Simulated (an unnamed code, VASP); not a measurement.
# AlN (P6_3mc) in two plane-wave programs, part 2 of 2

Aim: how closely do two programs agree when they are given the same cell, functional and k mesh? The cell is taken from a series of runs on this material, whose earlier steps may have relaxed, scaled, displaced or heated it; both programs get it as it stands.

VASP 6.6.1 and the unnamed code.

So far: Set-up; the unnamed code: single point, HSE06 form with 33 % exact exchange, screening 0.20787 1/A.

### Step 3. VASP: single point, HSE06 form with 33 % exact exchange, screening 0.20787 1/A

Level of this step: HSE06 form with an exact-exchange share of 0.33; plane waves and PAW (Al, N) (VASP).

The same cell, functional and mesh now go to VASP, with its own data sets.

Lines of VASP's logs that name or quote its potential files are left out.

The run reads the wave functions of an earlier VASP run, which isn't shown here.

INCAR

```
SYSTEM = AlN
PREC = Accurate
ENCUT = 520
EDIFF = 1E-06
NELM = 100
ISMEAR = 0
SIGMA = 0.01
LREAL = Auto
ALGO = Normal
LHFCALC = .TRUE.
AEXX = 0.33
GGA = PE
HFSCREEN = 0.2078698737
LASPH = .TRUE.
NBANDS = 97
PRECFOCK = Fast
LORBIT = 11
LWAVE = .FALSE.
LCHARG = .FALSE.
ISIF = 2
```

POSCAR

```
AlN
1.0
    9.3907068000      0.0000000000      0.0000000000
   -4.6953534000      8.1325906500      0.0000000000
    0.0000000000      0.0000000000      5.0180069600
Al N
18 18
Direct
    0.2222222222      0.1111111111      0.4992299880
    0.1111111111      0.2222222222      0.9992299880
    0.2222222222      0.4444444444      0.4992299880
    0.1111111111      0.5555555556      0.9992299880
    0.2222222222      0.7777777778      0.4992299880
    0.1111111111      0.8888888889      0.9992299880
    0.5555555556      0.1111111111      0.4992299880
    0.4444444444      0.2222222222      0.9992299880
    0.5555555556      0.4444444444      0.4992299880
    0.4444444444      0.5555555556      0.9992299880
    0.5555555556      0.7777777778      0.4992299880
    0.4444444444      0.8888888889      0.9992299880
    0.8888888889      0.1111111111      0.4992299880
    0.7777777778      0.2222222222      0.9992299880
    0.8888888889      0.4444444444      0.4992299880
    0.7777777778      0.5555555556      0.9992299880
    0.8888888889      0.7777777778      0.4992299880
    0.7777777778      0.8888888889      0.9992299880
    0.1111111111      0.2222222222      0.3807700120
    0.2222222222      0.1111111111      0.8807700120
    0.1111111111      0.5555555556      0.3807700120
    0.2222222222      0.4444444444      0.8807700120
    0.1111111111      0.8888888889      0.3807700120
    0.2222222222      0.7777777778      0.8807700120
    0.4444444444      0.2222222222      0.3807700120
    0.5555555556      0.1111111111      0.8807700120
    0.4444444444      0.5555555556      0.3807700120
    0.5555555556      0.4444444444      0.8807700120
    0.4444444444      0.8888888889      0.3807700120
    0.5555555556      0.7777777778      0.8807700120
    0.7777777778      0.2222222222      0.3807700120
    0.8888888889      0.1111111111      0.8807700120
    0.7777777778      0.5555555556      0.3807700120
    0.8888888889      0.4444444444      0.8807700120
    0.7777777778      0.8888888889      0.3807700120
    0.8888888889      0.7777777778      0.8807700120
```

KPOINTS

```
Automatic mesh
0
Gamma
1 1 2
0 0 0
```

PAW data sets: Al and N (PBE family, release 64).

On the command line:

```bash
$ export OMP_NUM_THREADS=3
$ mpirun -np 1 vasp_std
```

Numbers of over 12 decimals in the logs are rounded to 6 here.

Output:

```text
[banner, memory and clock lines left out]
running    1 mpi-ranks, on    1 nodes
[...]
Offloading initialized ...    1 GPUs detected
[...]
LDA part: xc-table for (Slater+PW92), standard interpolation
 found WAVECAR, reading the header
 POSCAR, INCAR and KPOINTS ok, starting setup
[...]
reading WAVECAR
 the WAVECAR file was read successfully
 initial charge from wavefunction
 entering main loop
       N       E                     dE             d eps       ncg     rms          rms(c)
DAV:   1    -0.327749539012E+03   -0.32775E+03   -0.15478E+01   509   0.116E+01    0.578E+01
DAV:   2    -0.327870855717E+03   -0.12132E+00   -0.31744E-01   479   0.189E+00    0.399E+01
DAV:   3    -0.327852451336E+03    0.18404E-01   -0.69768E-03   423   0.318E-01    0.242E+01
DAV:   4    -0.327844127931E+03    0.83234E-02   -0.23057E-03   431   0.137E-01    0.142E+01
[...]
DAV:  10    -0.327840347211E+03    0.73069E-05   -0.32318E-06   302   0.656E-03    0.488E-01
DAV:  11    -0.327840345814E+03    0.13964E-05   -0.14137E-06   223   0.454E-03    0.280E-01
DAV:  12    -0.327840345976E+03   -0.16167E-06   -0.54250E-07   223   0.282E-03
   1 F= -.32784035E+03 E0= -.32784035E+03  d E =-.828460E-51
```

Parts of OUTCAR (step 3):

```text
  Total      -16.0028108    -16.0028108    -19.4836355      0.0000000      0.0000000      0.0000000
  in kB      -66.9034326    -66.9034326    -81.4558210      0.0000000      0.0000000      0.0000000
  external PRESSURE =     -71.7542288 kB  Pullay stress =       0.0000000 kB

 POSITION                                       TOTAL-FORCE (eV/Angst)
 -----------------------------------------------------------------------------------
      1.56512      0.90362      2.50514        -0.000000     -0.000000     -0.060998
      0.00000      1.80724      5.01414         0.000000     -0.000000     -0.060998
      0.00000      3.61448      2.50514         0.000000      0.000000     -0.060998
     -1.56512      4.51811      5.01414        -0.000000      0.000000     -0.060998
     -1.56512      6.32535      2.50514        -0.000000      0.000000     -0.060998
     -3.13024      7.22897      5.01414         0.000000     -0.000000     -0.060998
      4.69535      0.90362      2.50514        -0.000000      0.000000     -0.060998
      3.13024      1.80724      5.01414         0.000000     -0.000000     -0.060998
      3.13024      3.61448      2.50514        -0.000000     -0.000000     -0.060998
      1.56512      4.51811      5.01414         0.000000      0.000000     -0.060998
      1.56512      6.32535      2.50514        -0.000000      0.000000     -0.060998
     -0.00000      7.22897      5.01414         0.000000     -0.000000     -0.060998
      7.82559      0.90362      2.50514         0.000000      0.000000     -0.060998
      6.26047      1.80724      5.01414        -0.000000      0.000000     -0.060998
[...]
-----------------------------------------------------------------------------------
    total drift:                               -0.000001     -0.000000      0.054320

  FREE ENERGIE OF THE ION-ELECTRON SYSTEM (eV)
  ---------------------------------------------------
  free  energy   TOTEN  =      -327.8403459760 eV

  energy  without entropy=     -327.8403459760  energy(sigma->0) =     -327.84034598

[... 3 further parts left out ...]
[key lines of the parts left out:]
E-fermi :   4.9197
```

The run ends at a pressure of -7.18 GPa, with forces up to 0.061 eV/Å.

### Step 4. Side by side

Known differences besides the potentials themselves: exact exchange at q = 0 is treated differently, which shows on coarse meshes; VASP keeps PBE cores, the unnamed code makes them for the functional; fixed occupations in the unnamed code, narrow Gaussian smearing in VASP; the cutoff is 420 eV in the unnamed code and 520 eV in VASP (PREC = Accurate, projectors in real space); VASP takes a coarser grid for exact exchange (PRECFOCK = Fast). Total energies have different zeros and are not compared.

Both answers:

```tsv
quantity	unnamed code	VASP	difference
gap on the k mesh (eV)	5.842	5.841	+0.001
```

Forces on 7 of the 36 atoms, those with the largest forces and the largest differences (eV/Å; atoms numbered as in POSCAR):

```tsv
atom	unnamed code x, y, z	VASP x, y, z
Al1	0.000, 0.000, -0.064	0.000, 0.000, -0.061
Al4	0.000, 0.000, -0.064	0.000, 0.000, -0.061
Al6	0.000, 0.000, -0.064	0.000, 0.000, -0.061
Al8	0.000, 0.000, -0.064	0.000, 0.000, -0.061
Al10	0.000, 0.000, -0.064	0.000, 0.000, -0.061
Al12	0.000, 0.000, -0.064	0.000, 0.000, -0.061
Al18	0.000, 0.000, -0.064	0.000, 0.000, -0.061
```

The forces differ by 1.7 meV/Å r.m.s., which is 4.9 % of the r.m.s. force of 0.035 eV/Å (both taken over all components). A gap on the mesh is an upper bound, since the band edges may lie between its points. VASP's last cycles still show a density residual of 3e-02, so its state may not be settled.

### Step 5. Results

| Quantity | Value |
| --- | --- |
| r.m.s. force difference (single point, HSE06 form with 33 % exact exchange, screening 0.20787 1/A) | 1.7 meV/Å |

The r.m.s. force difference is 1.7 meV/Å (single point, HSE06 form with 33 % exact exchange, screening 0.20787 1/A), within the 12 meV/Å picked in this series as the mark of a large difference. Such differences can come from data sets, numerical settings and the points named under the comparisons, not from the functional's error against experiment.

[Lines on the potential files, build, host, timing and source positions are cut from VASP's logs without a mark.]

[Logs are printed without paths, hosts, clocks, repeated set-up lines and the standing remarks that a program may print on its own settings, such as how far it seeks lower states.]

[Hosts, paths, dates, database ids (printed as entryN), source tags and the programs' standing remarks are cut or masked in the printed files.]

[VASP runs that did not converge can be left out without a line of their own.]
